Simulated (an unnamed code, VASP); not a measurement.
# Cross-check of BaCo2As2 between VASP and the unnamed code, part 2 of 2

One calculation is typed for both programs; each brings its own data sets and cutoff. How far apart do they land? The cell is taken from a series of VASP runs on this material, whose earlier steps may have relaxed, scaled or displaced it; both programs get it as it stands.

VASP 6.6.1 and the unnamed code.

So far: The structure; VASP: relaxation of cell and atoms, PBEsol with D3(BJ).

**3. The unnamed code: relaxation of cell and atoms, PBEsol with D3(BJ)**

Level of this step: the unnamed code beside VASP: Kohn-Sham DFT, plane waves, PBEsol with D3(BJ) (unnamed code).

The unnamed code runs on its default PAW (the set named soft_2) files.

The same cell, functional, mesh and smearing now go to the unnamed code, which takes its cutoff from its data sets.

Contents of input.yaml:

```yaml
crystal:
  lattice:
    - [-1.8958249491, 1.8958249491, 6.2977008109]
    - [1.8958249491, -1.8958249491, 6.2977008109]
    - [1.8958249491, 1.8958249491, -6.2977008109]
  atoms:
    - { symbol: Ba, position: [0.0, 0.0, 0.0] }
    - { symbol: As, position: [0.3506744005, 0.3506744005, 0.0] }
    - { symbol: As, position: [0.6493255995, 0.6493255995, 0.0] }
    - { symbol: Co, position: [0.25, 0.75, 0.5], spin: 2.0 }
    - { symbol: Co, position: [0.75, 0.25, 0.5], spin: 2.0 }
hamiltonian:
  xc: pbesol
  pseudopotentials: { kind: paw }
  dispersion: d3bj
magnetization:
  spin_polarized: true
kpoints:
  mp_grid: { grid: [10, 10, 10] }
scf:
  occupations: { method: methfessel_paxton, width: 0.15 }
relax:
  f_tol: 0.01
  max_steps: 60
  cell: { stress_tol: 0.05 }
output:
  forces: true
  stress: true
  write_density: true
  write_potential: true
  elf: true
  volumetric_format: npy
```

The run is started by

```bash
$ dft run input.yaml --threads 4 --pin off --max-ram 9216MiB --backend cpu --events-out ev --progress --plain --runs-dir out
```

Numbers of over 12 decimals in the logs are rounded to 6 here.

Log:

```text
basis.fft_grid_basis auto: the FFT boxes are laid along the combinations [[1, -1, 0], [0, 1, 0], [1, 0, 1]] of the cell's own vectors, 5.362, 6.845 and 3.792 Å long. The dense box has 36×48×27 points. Along the cell's own vectors, as sized, it would have 48×48×48, 2.37 times as many. Of the 16 symmetry operations that the crystal satisfies within crystal.symmetry.tolerance (time reversal apart; of a slab, those that  [...]
Engine: dft, aarch64-unknown-linux-gnu
Pseudopotentials: kind: paw
Pseudopotential: Ba, paw, valence charge 10, recommended cutoff 420 eV (normal), Ba.paw
Pseudopotential: As, paw, valence charge 15, recommended cutoff 420 eV (normal), As.paw
Pseudopotential: Co, paw, valence charge 17, recommended cutoff 420 eV (normal), Co.paw
Functional definition: PBEsol
  exchange = pbesol_x
  correlation = pbesol_c
Crystal: 5 atoms, lattice volume = 90.540 Å³
Basis set: ecut = 420 eV, 1777 PW (Γ), FFT grids on a1−a2, a2, a1+a3, exchange–correlation on 72×96×54 points (8 copies of the dense FFT grid, shifted against one another)
Bands: 47, of which v1, the nominal top of the filled ones, is band 37 counted from 1 (36 counted from 0)
Symmetry: 16 space group operations
Space group: I4/mmm (ITA 139), of the structure as read, at distance tolerance 4.5e-5 Å
Magnetic group: BNS 139.531 (UNI 1191), of the structure as read, at distance tolerance 4.5e-5 Å
k-points: 102 of 1000
Non-local potential: Ba, projectors of the file, l = 0: 3, l = 1: 2, l = 2: 2, l = 3: 2
Non-local potential: As, projectors of the file, l = 0: 2, l = 1: 2, l = 2: 3, l = 3: 1
Non-local potential: Co, projectors of the file, l = 0: 3, l = 1: 2, l = 2: 3, l = 3: 1
PAW form: soft (Blöchl's): semilocal exchange-correlation on the pseudo side does not see the compensation charge
PAW frozen core: Ba, regenerated for the run's functional, and the local potential with it (the file was generated under x = pbe(κ = 0.804, μ = 0.219515), c = pbe(β = 0.066725))
PAW frozen core: As, regenerated for the run's functional, and the local potential with it (the file was generated under x = pbe(κ = 0.804, μ = 0.219515), c = pbe(β = 0.066725))
PAW frozen core: Co, regenerated for the run's functional, and the local potential with it (the file was generated under x = pbe(κ = 0.804, μ = 0.219515), c = pbe(β = 0.066725))
PAW one-centre angular grid: Ba, 194 points (default); XC on 64 Gauss nodes
PAW one-centre angular grid: As, 590 points (default); XC on 64 Gauss nodes
PAW one-centre angular grid: Co, 590 points (default); XC on 64 Gauss nodes
Initial density: superposition of atomic densities (chi_scale 0.1, normalization cell, long waves kept (reshape's long-wave potential 0.03 eV rms))
Starting moments: Σ|m| = 4 μB on 2 of 5 sites
Initial wavefunctions: pseudopotential atomic-orbital guess
Functional: x = pbesol(κ = 0.804, μ = 0.123457), c = pbesol(β = 0.046)
SCF iter   1: F=—  HF=-25679.401945 eV  |F-HF|=—  |Δ(HF+E_count)|=         —  Δρ=4.52e-2 (↑4.52e-2 ↓3.82e-2)  dr2=1.26e1  dr2_m=3.40e-2  M=3.464 μB ∫|m|=3.739 μB  β_m=0.30  ethr=3.10e-3  ⟨swp⟩=9.5  Hψ=47156  notcnv=0  defer=11
Mixer restart at iter 1: flushing history
preconditioner: auto → Kerker (q_TF=auto, 2.638 Å⁻¹)  [metal: Δε(μ)=0.003 eV  Ē_g=8.647 eV  σ=0.150 eV  W_gap=0.01  n_scr=32 (ndim 8)  ℏωp=23.4 eV  f_vac=0.000  D(μ)=6.48/eV (n_scr^D=62)]
spin=Collinear: Kerker preconditioning applied to the charge; magnetization (m = ρ↑ − ρ↓) channel mixes plain (no charge-response kernel on spin).
SCF iter   2: F=—  HF=-25677.414290 eV  |F-HF|=—  |Δ(HF+E_count)|=    1.99e0  Δρ=2.16e-2 (↑2.03e-2 ↓2.16e-2)  dr2=3.53e0  dr2_m=1.16e-1  M=3.176 μB ∫|m|=3.464 μB  β_m=0.36  ethr=3.10e-3  ⟨swp⟩=2.9  Hψ=15450  notcnv=0  defer=649
SCF iter   3: F=—  HF=-25678.093100 eV  |F-HF|=—  |Δ(HF+E_count)|=   6.79e-1  Δρ=2.84e-2 (↑1.74e-2 ↓2.84e-2)  dr2=1.16e0  dr2_m=3.21e-1  M=2.821 μB ∫|m|=3.127 μB  β_m=0.17  ethr=3.10e-3  ⟨swp⟩=3.1  Hψ=13871  notcnv=0  defer=648
SCF iter   4: F=—  HF=-25678.499752 eV  |F-HF|=—  |Δ(HF+E_count)|=   4.07e-1  Δρ=3.40e-2 (↑1.40e-2 ↓3.40e-2)  dr2=8.63e-1  dr2_m=3.92e-1  M=2.577 μB ∫|m|=2.888 μB  β_m=0.11  ethr=1.56e-3  ⟨swp⟩=1.9  Hψ=11633  notcnv=0  defer=664
SCF iter   5: F=—  HF=-25679.121189 eV  |F-HF|=—  |Δ(HF+E_count)|=   6.21e-1  Δρ=2.28e-2 (↑2.28e-2 ↓2.26e-2)  dr2=3.13e-1  dr2_m=3.87e-1  M=2.348 μB ∫|m|=2.662 μB  β_m=0.33  ethr=1.17e-3  ⟨swp⟩=2.0  Hψ=14179  notcnv=0  defer=673
SCF iter   6: F=—  HF=-25679.727204 eV  |F-HF|=—  |Δ(HF+E_count)|=   6.06e-1  Δρ=1.61e-2 (↑1.61e-2 ↓1.28e-2)  dr2=9.47e-2  dr2_m=1.64e-1  M=1.572 μB ∫|m|=1.831 μB  β_m=0.46  ethr=4.23e-4  ⟨swp⟩=2.3  Hψ=15870  notcnv=0  defer=671
SCF iter   7: F=—  HF=-25680.101520 eV  |F-HF|=—  |Δ(HF+E_count)|=         —  Δρ=1.77e-2 (↑1.77e-2 ↓3.46e-3)  dr2=3.98e-1  dr2_m=7.57e-2  M=0.347 μB ∫|m|=0.444 μB  β_m=0.67  ethr=1.28e-4  ⟨swp⟩=2.5  Hψ=18961  notcnv=0  defer=674
Mixer restart at iter 7: flushing history
SCF iter   8: F=—  HF=-25680.098036 eV  |F-HF|=—  |Δ(HF+E_count)|=   3.48e-3  Δρ=1.34e-2 (↑6.85e-3 ↓1.34e-2)  dr2=1.47e-1  dr2_m=1.14e-2  M=0.340 μB ∫|m|=0.400 μB  β_m=0.60  ethr=1.28e-4  ⟨swp⟩=2.4  Hψ=20025  notcnv=0  defer=638
[...]
SCF 1 converged in 42 iterations: F = -25680.043854 eV  dr2 = 8.69e-10
  greatest PAW one-centre occupation: 1.001 electrons in one spin orbital (limit 2), on the Co atom at site 4 (counted from 0), in its partial waves of l = 1
relax step   1: F+E_penalty+E_count = -25680.04385417 eV  Δ(F+E_penalty+E_count) = +0.000e0 eV  max|allowed force component| = 1.850e-1 eV/Å  Δτ_max = 0.0000 Å  P = -0.858 GPa  Ω = 90.540 Å³  (42 SCF iters, dr2 threshold 1.00e-7 eV, accepted)
[...]
relax step   2: F+E_penalty+E_count = -25680.04943879 eV  Δ(F+E_penalty+E_count) = -5.585e-3 eV  max|allowed force component| = 7.349e-2 eV/Å  Δτ_max = 0.0311 Å  P = +0.539 GPa  Ω = 88.592 Å³  energy of the carried Pulay correction = +6.665e-4 eV  (12 SCF iters, dr2 threshold 5.00e-7 eV, accepted)
[...]
relax step   3: F+E_penalty+E_count = -25680.05220575 eV  Δ(F+E_penalty+E_count) = -2.767e-3 eV  max|allowed force component| = 1.726e-2 eV/Å  Δτ_max = 0.0108 Å  P = +0.008 GPa  Ω = 89.291 Å³  energy of the carried Pulay correction = +4.256e-4 eV  (13 SCF iters, dr2 threshold 5.00e-7 eV, accepted)
[...]
relax step   4: F+E_penalty+E_count = -25680.05261885 eV  Δ(F+E_penalty+E_count) = -4.131e-4 eV  max|allowed force component| = 1.450e-2 eV/Å  Δτ_max = 0.0001 Å  P = -0.021 GPa  Ω = 89.324 Å³  energy of the carried Pulay correction = +4.143e-4 eV  (11 SCF iters, dr2 threshold 1.72e-7 eV, accepted)
[...]
relax step   5: F+E_penalty+E_count = -25680.05274845 eV  Δ(F+E_penalty+E_count) = -1.296e-4 eV  max|allowed force component| = 9.248e-3 eV/Å  Δτ_max = 0.0016 Å  P = -0.031 GPa  Ω = 89.293 Å³  energy of the carried Pulay correction = +4.250e-4 eV  (12 SCF iters, dr2 threshold 2.24e-8 eV, accepted)
[...]
relax step   6: F+E_penalty+E_count = -25680.05236637 eV  Δ(F+E_penalty+E_count) = +3.821e-4 eV  max|allowed force component| = 9.182e-3 eV/Å  Δτ_max = 0.0000 Å  P = -0.037 GPa  Ω = 89.293 Å³  stress off target by 4.03e-2 GPa  SCF on the basis re-selected at this cell (its energy is not comparable with the rows above)  (8 SCF iters)
basis re-selected at this cell: Δ(F+E_penalty+E_count) = +3.821e-4 eV, ΔP = -0.006 GPa vs the last step (what re-selecting the basis moved, of the pressure what is left beyond the Pulay correction that the steps carried, after the strain that the cell walked since its last selection, with what the two solves' SCF thresholds leave and, on support functions, any second-order correction that the steps lacked; it is no m [...]
SCF converged after 8 iterations
Stability not checked: this state was not tested for a lower state beside it, because cold or Methfessel-Paxton smearing, or corrected tetrahedra, fill the levels in a way that the test cannot read (fill_not_monotonic; see scf.lower_state_search)
Magnetization: 0.0000 μB (37.0000 up, 37.0000 down)
Absolute magnetization: 0.0000 μB (∫|ρ↑−ρ↓|, with the PAW one-centre terms)
Spin contamination: 0.0000 ħ² per cell (⟨S²⟩ above its minimum at these occupations)
Per-site moments (μB) at R_I (Å): [(4.1515327891914974e-7, 1.339504), (-3.0880311919297655e-9, 0.941379), (-3.088031343246426e-9, 0.941379), (5.163805637709555e-6, 0.941379), (5.163805637742487e-6, 0.941379)]
Free energy (F): -25680.052366 eV
Harris-Foulkes:  -25680.052366 eV  (|F-HF|=7.28e-12)
Internal energy: -25680.049303 eV  (E = F + TS)
E sigma→0 (E₀):  -25680.051600 eV
Entropy (-TS):   -0.003064 eV (-0.613 meV/atom)
Fermi energy:    14.294432 eV
--- Per-component energies (eV) ---
  E_band       = -982.639437
  E_kinetic    = 1296.396935
  E_local      = -13386.911480  (includes V_loc(G=0)·N_el)
  E_nonlocal   = -357.533198
  E_hartree    = 6368.646892
  E_xc         = -644.880024
  E_vxc        = -710.134870  (∫ρ·V_xc dr)
  E_paw        = -11698.915684  (= ΣΔE_a)
  E_vpaw       = -561.750865  (= ΣTr[D̂ρ^β])
  E_aug_tail   = 0.000169  (compensation charges beyond the density's cutoff)
  E_ewald      = -7257.172420
  E_disp       = -2.141622  (pairwise vdW)
  E_core_change = 2.461129  (= ΣΔE_core)
  E_smearing   = -0.003064  (= −TS)
  E_closure    = -0.000000  (closes the sum)
  Σ components = -25680.052366   (vs F -25680.052366, Δ=0.00e0)
--- Forces (eV/Å), atoms counted from 1 ---
  atom   1  Ba    -0.00000000     0.00000000    -0.00000000
  atom   2  As     0.00000000     0.00000000    -0.00918172
  atom   3  As     0.00000000    -0.00000000     0.00918172
  atom   4  Co     0.00000000     0.00000000     0.00000000
  atom   5  Co     0.00000000     0.00000000     0.00000000
  max |Σ_I F_I| component: 1.73e-18 eV/Å
--- Stress (GPa, compression-positive) ---
       -0.040302       0.000000       0.000000
        0.000000      -0.040302       0.000000
        0.000000      -0.000000      -0.031883
  P = ⅓ Tr σ = -0.0375 GPa (-0.375 kbar)
--- Band table (eV; the first three rows and the last of 204) ---
  k-point 0 ↑: bands = [... 33 lower, 13.4964, 13.6348, 13.6348, 14.1262, 14.3083, 16.2302, 16.7260, 16.7260, ... 6 higher]
  k-point 1 ↑: bands = [... 33 lower, 13.3909, 13.3945, 13.4101, 14.2726, 14.4753, 15.8425, 16.2064, 16.8014, ... 6 higher]
  k-point 2 ↑: bands = [... 33 lower, 12.9495, 13.1533, 13.1535, 14.3756, 14.6136, 15.1153, 15.8936, 17.2731, ... 6 higher]
  k-point 101 ↓: bands = [... 33 lower, 13.5017, 13.7580, 13.8716, 13.8716, 14.1262, 14.8761, 16.2031, 16.2031, ... 6 higher]
--- Relaxed structure (5 steps of the walk, 5 accepted, 1 SCFs on fresh bases) ---
  F+E_penalty+E_count = -25680.05236637 eV   max|allowed force component| = 9.182e-3 eV/Å   (the final SCF, on the basis selected at the relaxed cell)
  cell:  # Å, volume = 89.2930 Å³
    - [-1.881194, 1.881194, 6.307982]
    - [1.881194, -1.881194, 6.307982]
    - [1.881194, 1.881194, -6.307982]
  atoms:
    - { symbol: Ba, position: [-2.2122355975255865e-19, -2.212235597525586e-19, 0] }
    - { symbol: As, position: [0.352409, 0.352409, 0] }
    - { symbol: As, position: [0.647591, 0.647591, 0] }
    - { symbol: Co, position: [0.250000, 0.75, 0.500000] }
    - { symbol: Co, position: [0.75, 0.250000, 0.500000] }
```

The job ended after 4.6 min (4 threads of Arm Neoverse V1, shared host; peak memory 0.91 GiB; 18 min of CPU time).

**4. Comparison**

Known differences besides the potentials themselves: both relaxations stop at a tolerance, which leaves soft axes loose, and VASP keeps its plane-wave basis; the data sets hold 74 valence electrons in the unnamed code (default PAW (the set named soft_2) files) and 38 in VASP; the cutoff is 420 eV in the unnamed code and 450 eV in VASP; the unnamed code makes its cores anew for this functional, VASP keeps those of its PBE data sets; the unnamed code adds a Pulay correction to the stress that steers its cell, VASP none. Total energies have different zeros and are not compared.

Both answers:

```csv
quantity,unnamed code,VASP,difference
volume (Å³),89.29,90.41,-1.23 %
"edge a after relaxation, in the typed setting (Å)",6.846,6.854,-0.12 %
```

The walks stopped with -0.04 GPa left in the unnamed code and 0.01 GPa in VASP; each walk ends within a tolerance, so the volume difference is uncertain by about these residues over the bulk modulus, most in soft cells.

A further unnamed-code single point at VASP's end cell gives -1.03 GPa where VASP has 0.01 GPa.

**5. Summary of results**

| Property | Result |
| --- | --- |
| difference in volume (relaxation of cell and atoms, PBEsol with D3(BJ)) | -1.2 % |

In words: The difference in volume is -1.2 % (relaxation of cell and atoms, PBEsol with D3(BJ)), at about the 1.2 % picked in this series as the mark of a large difference, as far as the stopping tolerances let one tell. A pressure difference of -1.04 GPa at VASP's end cell goes with -1.2 % of volume. How closely two codes agree says nothing of how well the functional describes the real material.

[Lines on the potential files, build, host, timing and source positions are cut from VASP's logs without a mark.]

[Logs are printed without paths, hosts, clocks, repeated set-up lines and the standing remarks that a program may print on its own settings, such as how far it seeks lower states.]

[Hosts, paths, dates, database ids (printed as entryN), source tags and the programs' standing remarks are cut or masked in the printed files.]
